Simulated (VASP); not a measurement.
# NbIn2Se2 in VASP: relaxation of the atoms with RPBE

Aim: the relaxation of the atoms of NbIn2Se2 with RPBE.

Program: VASP 6.6.1. These are calculated values, not measurements. Logs are shortened: lines on timing, memory, paths and dates and some standing lists are left out, and cuts for length are marked.

## 1. The cell of the first run

The cell holds a slab with vacuum, 5 atoms: a = 3.460 Å, b = 3.460 Å, c = 24.308 Å, α = 90.00°, β = 90.00°, γ = 120.00°.

## 2. Relaxation of the atoms, RPBE (the (0 0 1) slab of NbInSe2, cut from the database cell, not relaxed)

The input, INCAR:

```
SYSTEM = NbIn2Se2
PREC = Accurate
ENCUT = 520
EDIFF = 1E-6
ISMEAR = 0
SIGMA = 0.05
LREAL = .False.
LASPH = .True.
NELM = 100
ALGO = Normal
ISIF = 2
LWAVE = .False.
LCHARG = .False.
LDIPOL = .True.
IDIPOL = 3
DIPOL = 0.5 0.5 0.500
GGA = RP
IBRION = 2
NSW = 60
EDIFFG = -0.01
```

The input, KPOINTS:

```
Automatic mesh
0
Gamma
  9 9 1
  0 0 0
```

The input, POSCAR:

```
NbIn2Se2
1.0
    3.4598176365      0.0000000000      0.0000000000
   -1.7299088182      2.9962899657      0.0000000000
    0.0000000000      0.0000000000     24.3075699500
In Se Nb
2 2 1
Selective dynamics
Direct
    0.6666666700      0.3333333400      0.3085458569  F F F
    0.6666666700      0.3333333400      0.6914541431  T T T
    0.6666666700      0.3333333400      0.4314485039  F F F
    0.6666666700      0.3333333400      0.5685514961  T T T
    0.0000000000      0.0000000000      0.5000000000  T T T
```

Potentials or basis: VASP PAW PBE potentials, release 64 (In_d, Se, Nb_sv).

Command:

```sh
> cat potpaw_PBE.64/In_d/POTCAR potpaw_PBE.64/Se/POTCAR potpaw_PBE.64/Nb_sv/POTCAR > POTCAR
> mpirun -np 1 vasp_std > vasp.out
```

OUTCAR:

```text
SYSTEM = NbIn2Se2
   PREC = Accurate
   ENCUT = 520
   EDIFF = 1E-6
   ISMEAR = 0
   LREAL = .False.
   LASPH = .True.
   NELM = 100
   ISIF = 2
   GGA = RP
   IBRION = 2
   NSW = 60
   EDIFFG = -0.01

 ion  position               nearest neighbor table
   1  0.667  0.333  0.309-   3 2.99
   2  0.667  0.333  0.691-   4 2.99
   3  0.667  0.333  0.431-   5 2.60   5 2.60   5 2.60   1 2.99
   4  0.667  0.333  0.569-   5 2.60   5 2.60   5 2.60   2 2.99
   5  0.000  0.000  0.500-   3 2.60   4 2.60   3 2.60   4 2.60   3 2.60   4 2.60

  LATTYP: Found a hexagonal cell.
 ALAT       =     3.4598176365
 C/A-ratio  =     7.0256795311

  Lattice vectors:

 A1 = (   3.4598176365,   0.0000000000,   0.0000000000)
 A2 = (  -1.7299088182,   2.9962899657,   0.0000000000)
 A3 = (   0.0000000000,   0.0000000000,  24.3075699500)

Analysis of symmetry for initial positions (statically):
=====================================================================
 Subroutine PRICEL returns:
 Original cell was already a primitive cell.

 Routine SETGRP: Setting up the symmetry group for a
 hexagonal supercell.

 Subroutine GETGRP returns: Found 12 space group operations
 (whereof 12 operations were pure point group operations)
 out of a pool of 24 trial point group operations.

The static configuration has the point symmetry D_3h.

Analysis of symmetry for dynamics (positions and initial velocities):
=====================================================================
 Subroutine PRICEL returns:
 Original cell was already a primitive cell.

 Routine SETGRP: Setting up the symmetry group for a
 hexagonal supercell.

 Subroutine GETGRP returns: Found 12 space group operations
 (whereof 12 operations were pure point group operations)
 out of a pool of 24 trial point group operations.

The dynamic configuration has the point symmetry D_3h.

Analysis of constrained symmetry for selective dynamics:
=====================================================================
 Subroutine PRICEL returns:
 Original cell was already a primitive cell.

 Routine SETGRP: Setting up the symmetry group for a
 hexagonal supercell.

 Subroutine GETGRP returns: Found  6 space group operations
 (whereof  6 operations were pure point group operations)
 out of a pool of 24 trial point group operations.

The constrained configuration has the point symmetry C_3v.

 Subroutine INISYM returns: Found  6 space group operations
 (whereof  6 operations are pure point group operations),
 and found     1 'primitive' translations

----------------------------------------------------------------------------------------

                                     Primitive cell

  volume of cell :     251.9873

  direct lattice vectors                    reciprocal lattice vectors
     3.459817636  0.000000000  0.000000000     0.289032575  0.166873035  0.000000000
    -1.729908818  2.996289966  0.000000000     0.000000000  0.333746070  0.000000000
     0.000000000  0.000000000 24.307569950     0.000000000  0.000000000  0.041139448

  length of vectors
     3.459817636  3.459817637 24.307569950     0.333746070  0.333746070  0.041139448

  position of ions in fractional coordinates (direct lattice)
     0.666666670  0.333333340  0.308545857
     0.666666670  0.333333340  0.691454143
     0.666666670  0.333333340  0.431448504
     0.666666670  0.333333340  0.568551496
     0.000000000  0.000000000  0.500000000

  ion indices of the primitive-cell ions
   primitive index   ion index
                 1           1
                 2           2
                 3           3
                 4           4
                 5           5

----------------------------------------------------------------------------------------

 KPOINTS: Automatic mesh

Automatic generation of k-mesh.
 Grid dimensions read from file:
 generate k-points for:    9    9    1

 Generating k-lattice:

  Cartesian coordinates                     Fractional coordinates (reciprocal lattice)
     0.032114731  0.018541448  0.000000000     0.111111111  0.000000000  0.000000000
     0.000000000  0.037082897  0.000000000     0.000000000  0.111111111  0.000000000
     0.000000000  0.000000000  0.041139448     0.000000000  0.000000000  1.000000000

  Length of vectors
     0.037082897  0.037082897  0.041139448

  Shift w.r.t. Gamma in fractional coordinates (k-lattice)
     0.000000000  0.000000000  0.000000000

 Subroutine IBZKPT returns following result:
 ===========================================

 Found     12 irreducible k-points:

 Following reciprocal coordinates:
            Coordinates               Weight
  0.000000  0.000000  0.000000      1.000000
  0.111111  0.000000  0.000000      6.000000
  0.222222  0.000000  0.000000      6.000000
  0.333333  0.000000  0.000000      6.000000
  0.444444  0.000000  0.000000      6.000000
  0.111111  0.111111  0.000000      6.000000
  0.222222  0.111111  0.000000     12.000000
  0.333333  0.111111  0.000000     12.000000
  0.444444  0.111111  0.000000      6.000000
  0.222222  0.222222  0.000000      6.000000
  0.333333  0.222222  0.000000     12.000000
  0.333333  0.333333  0.000000      2.000000
   k-points           NKPTS =     12   k-points in BZ     NKDIM =     12   number of bands    NBANDS=     30
   number of dos      NEDOS =    301   number of ions     NIONS =      5
   total plane-waves  NPLWV = 150528
   dimension x,y,z NGX =    28 NGY =   28 NGZ =  192
   dimension x,y,z NGXF=    56 NGYF=   56 NGZF=  384
   ions per type =               2   2   1
   NGX,Y,Z   is equivalent  to a cutoff of  13.45, 13.45, 13.13 a.u.
   NGXF,Y,Z  is equivalent  to a cutoff of  26.91, 26.91, 26.26 a.u.
 SYSTEM =  NbIn2Se2
   PREC   = accura    normal or accurate (medium, high low for compatibility)
   ISTART =      0    job   : 0-new  1-cont  2-samecut
   ICHARG =      2    charge: 1-file 2-atom 10-const
   ISPIN  =      1    spin polarized calculation?
   LNONCOLLINEAR =      F non collinear calculations
   LSORBIT =      F    spin-orbit coupling
   LASPH  =      T    aspherical Exc in radial PAW
   ENCUT  =  520.0 eV  38.22 Ry    6.18 a.u.   6.43  6.43 45.20*2*pi/ulx,y,z
   NELM   =    100;   NELMIN=  2; NELMDL= -5     # of ELM steps
   EDIFF  = 0.1E-05   stopping-criterion for ELM
   LREAL  =      F    real-space projection
   EDIFFG = -.1E-01   stopping-criterion for IOM
   NSW    =     60    number of steps for IOM
   IBRION =      2    ionic relax: 0-MD 1-quasi-New 2-CG
   NFREE  =      1    steps in history (QN), initial steepest desc. (CG)
   ISIF   =      2    stress and relaxation
   ISYM   =      2    0-nonsym 1-usesym 2-fastsym
   POTIM  = 0.5000    time-step for ionic-motion
   TEBEG  =    0.0;   TEEND  =   0.0 temperature during run
   PSTRESS=    0.0 pullay stress
   NELECT =      51.0000    total number of electrons
   NUPDOWN=      -1.0000    fix difference up-down
   EMIN   =  10.00;   EMAX   =-10.00  energy-range for DOS
   EFERMI =   0.00;   METHOD = LEGACY
   ISMEAR =     0;   SIGMA  =   0.05  broadening in eV -4-tet -1-fermi 0-gaus
   EFERMI_NEDOS =   21; number of points for ismear=-14 and -15
   IALGO  =     38    algorithm
   IMIX   =      4    mixing-type and parameters
     AMIX     =   0.40;   BMIX     =  1.00
     AMIX_MAG =   1.60;   BMIX_MAG =  1.00
  volume/ion in A,a.u.               =      50.40       340.10
  Fermi-wavevector in a.u.,A,eV,Ry     =   0.961181  1.816369 12.570010  0.923870
  Thomas-Fermi vector in A             =   2.090531
   LORBIT       =      0    0 simple, 1 ext, 2 COOP (PROOUT), +10 PAW based schemes
   GGA     = RP    functional components
   LHFCALC =     F    Hartree Fock is set to
   AEXX    =    0.0000 exact exchange contribution
   IVDW    =     0    specifies the selected vdW correction
   LEPSILON=     F    determine dielectric tensor
   LRPA    =     F    only Hartree local field effects (RPA)
 conjugate gradient relaxation of ions
 non-spin polarized calculation
 Gauss-broadening in eV      SIGMA  =   0.05
  energy-cutoff  :      520.00
  volume of cell :      251.99
 maximum number of plane-waves:      6835
 NGX is ok and might be reduce to    28
   NGX = 13   NGY = 13   NGZ = 91

--------------------------------------- Ionic step        1  -------------------------------------------

 number of electron      50.9999999 magnetization

 Free energy of the ion-electron system (eV)
  ---------------------------------------------------
  ext. energy  EPLUGINS =         0.00000000
  ---------------------------------------------------
  free energy    TOTEN  =       -23.06146401 eV

  energy without entropy =      -23.05784986  energy(sigma->0) =      -23.05965693

------------------------ aborting loop because EDIFF is reached ----------------------------------------

  FORCE on cell =-STRESS in cart. coord.  units (eV):
  Direction    XX          YY          ZZ          XY          YZ          ZX
  --------------------------------------------------------------------------------------
  -------------------------------------------------------------------------------------
  Total        0.8083384      0.8083384      0.0179400      0.0000000      0.0000000      0.0000000
  in kB        5.1395511      5.1395511      0.1140658      0.0000000      0.0000000      0.0000000
  external PRESSURE =       3.4643893 kB  Pullay stress =       0.0000000 kB
[... 98 lines left out ...]
  FREE ENERGIE OF THE ION-ELECTRON SYSTEM (eV)
  ---------------------------------------------------
  free  energy   TOTEN  =       -23.0653442904 eV

  energy  without entropy=      -23.0618119750  energy(sigma->0) =      -23.06357813

 dipolmoment           0.000000      0.000000     -0.000006 electrons x Angstroem

[... ionic steps 4 to 16 ...]

--------------------------------------- Ionic step       17  -------------------------------------------

 number of electron      50.9999997 magnetization

------------------------ aborting loop because EDIFF is reached ----------------------------------------
[... 36 lines left out ...]
 number of electron      50.9999997 magnetization

------------------------ aborting loop because EDIFF is reached ----------------------------------------

 vacuum level on the upper side and lower side of the slab       (xc-potential included)         0.014        -0.057

  FORCE on cell =-STRESS in cart. coord.  units (eV):
  Direction    XX          YY          ZZ          XY          YZ          ZX
  --------------------------------------------------------------------------------------
  -------------------------------------------------------------------------------------
  Total        0.5843233      0.5843233     -0.2932180      0.0000000      0.0000000      0.0000000
  in kB        3.7152255      3.7152255     -1.8643293      0.0000000      0.0000000      0.0000000
  external PRESSURE =       1.8553739 kB  Pullay stress =       0.0000000 kB
[... 26 lines left out ...]
--------------------------------------- Ionic step       19  -------------------------------------------

 number of electron      50.9999997 magnetization

 dipolmoment           0.000000      0.000000      0.002709 electrons x Angstroem

 Free energy of the ion-electron system (eV)
  ---------------------------------------------------
  ext. energy  EPLUGINS =         0.00000000
  ---------------------------------------------------
  free energy    TOTEN  =       -23.06773977 eV

  energy without entropy =      -23.06425729  energy(sigma->0) =      -23.06599853

 E-fermi :   1.4914     XC(G=0):  -5.4960

 val. band max:        1.4406050009   @ k =   0.3333   0.3333   0.0000
 cond. band min:       1.5198435270   @ k =   0.3333   0.2222   0.0000
 fundamental gap:      0.0792385261
 Fermi energy:         1.4914366218

 k-point     1 :       0.0000    0.0000    0.0000
  band No.  band energies     occupation
      1     -53.7325      2.00000
      2     -29.8226      2.00000
      3     -29.7088      2.00000
      4     -29.7088      2.00000
      5     -13.3569      2.00000
      6     -13.3264      2.00000
[... 385 lines left out ...]
     29       1.9437      0.00000
     30       3.1997      0.00000

------------------------ aborting loop because EDIFF is reached ----------------------------------------

 vacuum level on the upper side and lower side of the slab       (xc-potential included)        -0.054        -0.120

  FORCE on cell =-STRESS in cart. coord.  units (eV):
  Direction    XX          YY          ZZ          XY          YZ          ZX
  --------------------------------------------------------------------------------------
  -------------------------------------------------------------------------------------
  Total        0.5786457      0.5786457     -0.2970288      0.0000000      0.0000000      0.0000000
  in kB        3.6791265      3.6791265     -1.8885590      0.0000000      0.0000000      0.0000000
  external PRESSURE =       1.8232313 kB  Pullay stress =       0.0000000 kB
[... 20 lines left out ...]
  FREE ENERGIE OF THE ION-ELECTRON SYSTEM (eV)
  ---------------------------------------------------
  free  energy   TOTEN  =       -23.0677397681 eV

  energy  without entropy=      -23.0642572870  energy(sigma->0) =      -23.06599853

 reached required accuracy - stopping structural energy minimisation

 vacuum level on the upper side and lower side of the slab         4.782         4.711
```

Wall time 14 min (1 thread of Intel Xeon Platinum 8375C at 2.90GHz (Ice Lake), shared host); peak memory 0.47 GiB.

What came out:

- Free energy: -23.0677 eV
- Energy gained by relaxing: 1.3 meV/atom
- Ionic steps: 19
- Band gap on the k mesh: none (metal or under the smearing width)

The path:
```
step  energy change (eV)  largest force (eV/Å)  pressure (GPa)
   1              0.0000                0.2997            0.35
   2             -0.0033                0.2805            0.25
   3             -0.0039                0.2683            0.19
   4             -0.0059                0.1219            0.14
   5             -0.0061                0.0988            0.12
   6             -0.0061                0.0988            0.12
   7             -0.0061                0.0985            0.13
   8             -0.0062                0.0991            0.14
   9             -0.0062                0.0981            0.15
  10             -0.0062                0.0984            0.16
  11             -0.0062                0.1258            0.17
  12             -0.0062                0.1075            0.16
  13             -0.0062                0.1084            0.17
  14             -0.0063                0.1088            0.18
  15             -0.0063                0.1099            0.19
  16             -0.0063                0.1086            0.18
  17             -0.0063                0.1094            0.19
  18             -0.0063                0.1089            0.19
  19             -0.0063                0.1081            0.18
```

Final structure:
```yaml
crystal:
  lattice:
    - [3.45982, 0.00000, 0.00000]
    - [-1.72991, 2.99629, 0.00000]
    - [0.00000, 0.00000, 24.30757]
  atoms:
    - { symbol: In, position: [0.66667, 0.33333, 0.30855] }
    - { symbol: In, position: [0.66667, 0.33333, 0.69014] }
    - { symbol: Se, position: [0.66667, 0.33333, 0.43145] }
    - { symbol: Se, position: [0.66667, 0.33333, 0.56977] }
    - { symbol: Nb, position: [0.00000, 0.00000, 0.50056] }
```

Caveat: the PAW data sets were made with another functional, which shifts forces and pressure a little; without dispersion, layers of such crystals drift apart on relaxing, which shifts levels and gaps; volumes and pressures include the vacuum.
